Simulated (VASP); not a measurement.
# BaHg (Pm-3m) in VASP: single point with PBEsol

Aim: the single point of BaHg with PBEsol.

Everything below comes from runs of VASP 6.6.1. Logs are shortened: lines on timing, memory, paths and dates and some standing lists are left out, and cuts for length are marked.

## Step 1: The cell of the first run

It takes space group Pm-3m (No. 221, cubic). Conventional cell: a = 4.093 Å, b = 4.093 Å, c = 4.093 Å, α = 90.00°, β = 90.00°, γ = 90.00°. Ba (site symmetry m-3m) has 8 Hg at 3.55 Å and 6 Ba at 4.09 Å within 4.7 Å. Within 4.7 Å of Hg (site symmetry m-3m) lie 8 Ba at 3.55 Å and 6 Hg at 4.09 Å.

## Step 2: Single point, PBEsol, non-collinear spin, zero start, spin-orbit coupling

File INCAR:

```
ALGO = Normal
EDIFF = 1E-7
ENCUT = 520
GGA = PS
GGA_COMPAT = False
ISIF = 2
ISMEAR = -1
LASPH = True
LCHARG = True
LORBIT = 11
LORBMOM = True
LREAL = False
LSORBIT = True
LVHAR = True
LWAVE = False
MAGMOM = 0 0 0 0 0 0
NBANDS = 34
NELM = 150
PREC = Accurate
SIGMA = 0.05
```

File KPOINTS:

```
k-points
0
Gamma
  5 5 5
```

File POSCAR:

```
BaHg
1.0
    4.0934552900      0.0000000000      0.0000000000
    0.0000000000      4.0934552900      0.0000000000
    0.0000000000      0.0000000000      4.0934552900
Ba Hg
1 1
Direct
    0.0000000000      0.0000000000      0.0000000000
    0.5000000000      0.5000000000      0.5000000000
```

Potentials or basis: VASP PAW PBE potentials, release 64 (Ba_sv, Hg).

Launch:

```
cat potpaw_PBE.64/Ba_sv/POTCAR potpaw_PBE.64/Hg/POTCAR > POTCAR
mpirun -np 1 vasp_ncl > vasp.out
```

OUTCAR:

```text
EDIFF = 1E-7
   ENCUT = 520
   GGA = PS
   ISIF = 2
   ISMEAR = -1
   LASPH = True
   LORBIT = 11
   LREAL = False
   LSORBIT = True
   NELM = 150
   PREC = Accurate

 ion  position               nearest neighbor table
   1  0.000  0.000  0.000-   2 3.55   2 3.55   2 3.55   2 3.55   2 3.55   2 3.55   2 3.55   2 3.55

   2  0.500  0.500  0.500-   1 3.55   1 3.55   1 3.55   1 3.55   1 3.55   1 3.55   1 3.55   1 3.55

  LATTYP: Found a simple cubic cell.
 ALAT       =     4.0934552900

  Lattice vectors:

 A1 = (   4.0934552900,   0.0000000000,   0.0000000000)
 A2 = (   0.0000000000,   4.0934552900,   0.0000000000)
 A3 = (   0.0000000000,   0.0000000000,   4.0934552900)

Analysis of symmetry for initial positions (statically):
=====================================================================
 Subroutine PRICEL returns:
 Original cell was already a primitive cell.

 Routine SETGRP: Setting up the symmetry group for a
 simple cubic supercell.

 Subroutine GETGRP returns: Found 48 space group operations
 (whereof 48 operations were pure point group operations)
 out of a pool of 48 trial point group operations.

The static configuration has the point symmetry O_h .

Analysis of symmetry for dynamics (positions and initial velocities):
=====================================================================
 Subroutine PRICEL returns:
 Original cell was already a primitive cell.

 Routine SETGRP: Setting up the symmetry group for a
 simple cubic supercell.

 Subroutine GETGRP returns: Found 48 space group operations
 (whereof 48 operations were pure point group operations)
 out of a pool of 48 trial point group operations.

The dynamic configuration has the point symmetry O_h .

Analysis of structural, dynamic, and magnetic symmetry:
=====================================================================
 Subroutine PRICEL returns:
 Original cell was already a primitive cell.

 Routine SETGRP: Setting up the symmetry group for a
 simple cubic supercell.

 Subroutine GETGRP returns: Found 48 space group operations
 (whereof 48 operations were pure point group operations)
 out of a pool of 48 trial point group operations.

The overall configuration has the point symmetry O_h .

 Subroutine INISYM returns: Found 48 space group operations
 (whereof 48 operations are pure point group operations),
 and found     1 'primitive' translations

----------------------------------------------------------------------------------------

                                     Primitive cell

  volume of cell :      68.5915

  direct lattice vectors                    reciprocal lattice vectors
     4.093455290  0.000000000  0.000000000     0.244292396  0.000000000  0.000000000
     0.000000000  4.093455290  0.000000000     0.000000000  0.244292396  0.000000000
     0.000000000  0.000000000  4.093455290     0.000000000  0.000000000  0.244292396

  length of vectors
     4.093455290  4.093455290  4.093455290     0.244292396  0.244292396  0.244292396

  position of ions in fractional coordinates (direct lattice)
     0.000000000  0.000000000  0.000000000
     0.500000000  0.500000000  0.500000000

  ion indices of the primitive-cell ions
   primitive index   ion index
                 1           1
                 2           2

----------------------------------------------------------------------------------------

 KPOINTS: k-points

Automatic generation of k-mesh.
 Grid dimensions read from file:
 generate k-points for:    5    5    5

 Generating k-lattice:

  Cartesian coordinates                     Fractional coordinates (reciprocal lattice)
     0.048858479  0.000000000  0.000000000     0.200000000  0.000000000  0.000000000
     0.000000000  0.048858479  0.000000000     0.000000000  0.200000000  0.000000000
     0.000000000  0.000000000  0.048858479     0.000000000  0.000000000  0.200000000
[... 79 lines left out ...]

 number of electron      21.9999997 magnetization      -0.0000000      0.0000000      0.0000000

 number of electron      21.9999997 magnetization       0.0000000     -0.0000000     -0.0000000

 Free energy of the ion-electron system (eV)
  ---------------------------------------------------
  ext. energy  EPLUGINS =         0.00000000
  ---------------------------------------------------
  free energy    TOTEN  =        -4.33198734 eV

  energy without entropy =       -4.31667226  energy(sigma->0) =       -4.32432980

 E-fermi :   2.8108     XC(G=0):  -9.4912

 val. band max:        2.7499034355   @ k =   0.4000   0.4000   0.2000
 cond. band min:       2.9429278681   @ k =   0.4000   0.4000   0.4000
 fundamental gap:      0.1930244327
 Fermi energy:         2.8108371875

 k-point     1 :       0.0000    0.0000    0.0000
  band No.  band energies     occupation
      1     -25.5666      1.00000
      2     -25.5666      1.00000
      3     -11.8937      1.00000
      4     -11.8937      1.00000
      5      -9.9183      1.00000
      6      -9.9183      1.00000
[... 359 lines left out ...]
     33      10.6179      0.00000
     34      10.6209      0.00000

------------------------ aborting loop because EDIFF is reached ----------------------------------------

  FORCE on cell =-STRESS in cart. coord.  units (eV):
  Direction    XX          YY          ZZ          XY          YZ          ZX
  --------------------------------------------------------------------------------------
  -------------------------------------------------------------------------------------
  Total        0.0807300      0.0807300      0.0807300      0.0000000      0.0000000     -0.0000000
  in kB        1.8857131      1.8857131      1.8857131      0.0000000      0.0000000     -0.0000000
  external PRESSURE =       1.8857131 kB  Pullay stress =       0.0000000 kB

 VOLUME and BASIS-vectors are now :
 -----------------------------------------------------------------------------
  energy-cutoff  :      520.00
  volume of cell :       68.59
      direct lattice vectors                 reciprocal lattice vectors
     4.093455290  0.000000000  0.000000000     0.244292396  0.000000000  0.000000000
     0.000000000  4.093455290  0.000000000     0.000000000  0.244292396  0.000000000
     0.000000000  0.000000000  4.093455290     0.000000000  0.000000000  0.244292396

 POSITION                                       TOTAL-FORCE (eV/Angst)
 -----------------------------------------------------------------------------------
      0.00000      0.00000      0.00000         0.000000      0.000000      0.000000
      2.04673      2.04673      2.04673         0.000000      0.000000      0.000000
 -----------------------------------------------------------------------------------
    total drift:                                0.000000      0.000000      0.000000

  FREE ENERGIE OF THE ION-ELECTRON SYSTEM (eV)
  ---------------------------------------------------
  free  energy   TOTEN  =        -4.3319873394 eV

  energy  without entropy=       -4.3166722552  energy(sigma->0) =       -4.32432980

 orbital moment (x)

 # of ion     p       d       tot
 ----------------------------------------
  1         0.000  -0.000  -0.000
  2         0.000   0.000   0.000
 ----------------------------------------
            0.000   0.000   0.000

 orbital moment (y)

 # of ion     p       d       tot
 ----------------------------------------
  1         0.000   0.000   0.000
  2         0.000  -0.000  -0.000
 ----------------------------------------
            0.000  -0.000  -0.000

 orbital moment (z)

 # of ion     p       d       tot
 ----------------------------------------
  1         0.000  -0.000  -0.000
  2         0.000   0.000   0.000
 ----------------------------------------
            0.000  -0.000  -0.000

 Spin-Orbit-Coupling matrix elements

 Ion:    1  E_soc:     -0.3874081
 l=   1
     0.0000000    -0.0647567    -0.0647567
    -0.0647567     0.0000000    -0.0647567
    -0.0647567    -0.0647567     0.0000000
 l=   2
     0.0000000     0.0000525     0.0000000     0.0000525     0.0001362
     0.0000525     0.0000000     0.0001021     0.0000525     0.0000340
     0.0000000     0.0001021     0.0000000     0.0001021     0.0000000
     0.0000525     0.0000525     0.0001021     0.0000000     0.0000340
     0.0001362     0.0000340     0.0000000     0.0000340     0.0000000
 l=   3
     0.0000000     0.0000000     0.0000000     0.0000000     0.0000000     0.0000000     0.0000000
     0.0000000     0.0000000     0.0000000     0.0000000     0.0000000     0.0000000     0.0000000
     0.0000000     0.0000000     0.0000000     0.0000000     0.0000000     0.0000000     0.0000000
     0.0000000     0.0000000     0.0000000     0.0000000     0.0000000     0.0000000     0.0000000
     0.0000000     0.0000000     0.0000000     0.0000000     0.0000000     0.0000000     0.0000000
     0.0000000     0.0000000     0.0000000     0.0000000     0.0000000     0.0000000     0.0000000
     0.0000000     0.0000000     0.0000000     0.0000000     0.0000000     0.0000000     0.0000000

 Ion:    2  E_soc:     -0.6662635
 l=   1
     0.0000000    -0.0411541    -0.0411541
    -0.0411541     0.0000000    -0.0411541
    -0.0411541    -0.0411541     0.0000000
 l=   2
     0.0000000    -0.0141956     0.0000000    -0.0141956    -0.0556942
    -0.0141956     0.0000000    -0.0417707    -0.0141956    -0.0139236
     0.0000000    -0.0417707     0.0000000    -0.0417707     0.0000000
    -0.0141956    -0.0141956    -0.0417707     0.0000000    -0.0139236
    -0.0556942    -0.0139236     0.0000000    -0.0139236     0.0000000
 l=   3
     0.0000000     0.0000000     0.0000000     0.0000000     0.0000000     0.0000000     0.0000000
     0.0000000     0.0000000     0.0000000     0.0000000     0.0000000     0.0000000     0.0000000
     0.0000000     0.0000000     0.0000000     0.0000000     0.0000000     0.0000000     0.0000000
     0.0000000     0.0000000     0.0000000     0.0000000     0.0000000     0.0000000     0.0000000
     0.0000000     0.0000000     0.0000000     0.0000000     0.0000000     0.0000000     0.0000000
     0.0000000     0.0000000     0.0000000     0.0000000     0.0000000     0.0000000     0.0000000
     0.0000000     0.0000000     0.0000000     0.0000000     0.0000000     0.0000000     0.0000000

 total charge

# of ion       s       p       d       tot
------------------------------------------
    1        2.040   5.557   0.334   7.931
    2        0.930   0.326   9.255  10.510
--------------------------------------------------
tot          2.970   5.883   9.588  18.441

 magnetization (x)

# of ion       s       p       d       tot
------------------------------------------
    1        0.000  -0.000  -0.000  -0.000
    2        0.000   0.000   0.000   0.000
--------------------------------------------------
tot          0.000  -0.000  -0.000  -0.000

 magnetization (y)

# of ion       s       p       d       tot
------------------------------------------
    1        0.000   0.000   0.000   0.000
    2        0.000   0.000   0.000   0.000
--------------------------------------------------
tot          0.000   0.000   0.000   0.000

 magnetization (z)

# of ion       s       p       d       tot
------------------------------------------
    1        0.000  -0.000  -0.000   0.000
    2        0.000   0.000  -0.000  -0.000
--------------------------------------------------
tot          0.000  -0.000  -0.000  -0.000
```

It took 34 s on 1 thread of AMD EPYC 7R13 (Zen 3), shared host; peak memory 0.25 GiB.

What came out:

```yaml
Free_energy: -4.3320 eV
Pressure: 0.2 GPa
Net_moment: 0.00 μB per cell
Valence_electrons_inside_the_program's_atomic_spheres: Ba 7.93; Hg 10.51
```

Moments on the atoms (μB; x, y, z):
```
Ba  0.00 0.00 0.00
Hg  0.00 0.00 0.00
```

Caveat: the PAW data sets were made with another functional, which shifts forces and pressure a little.
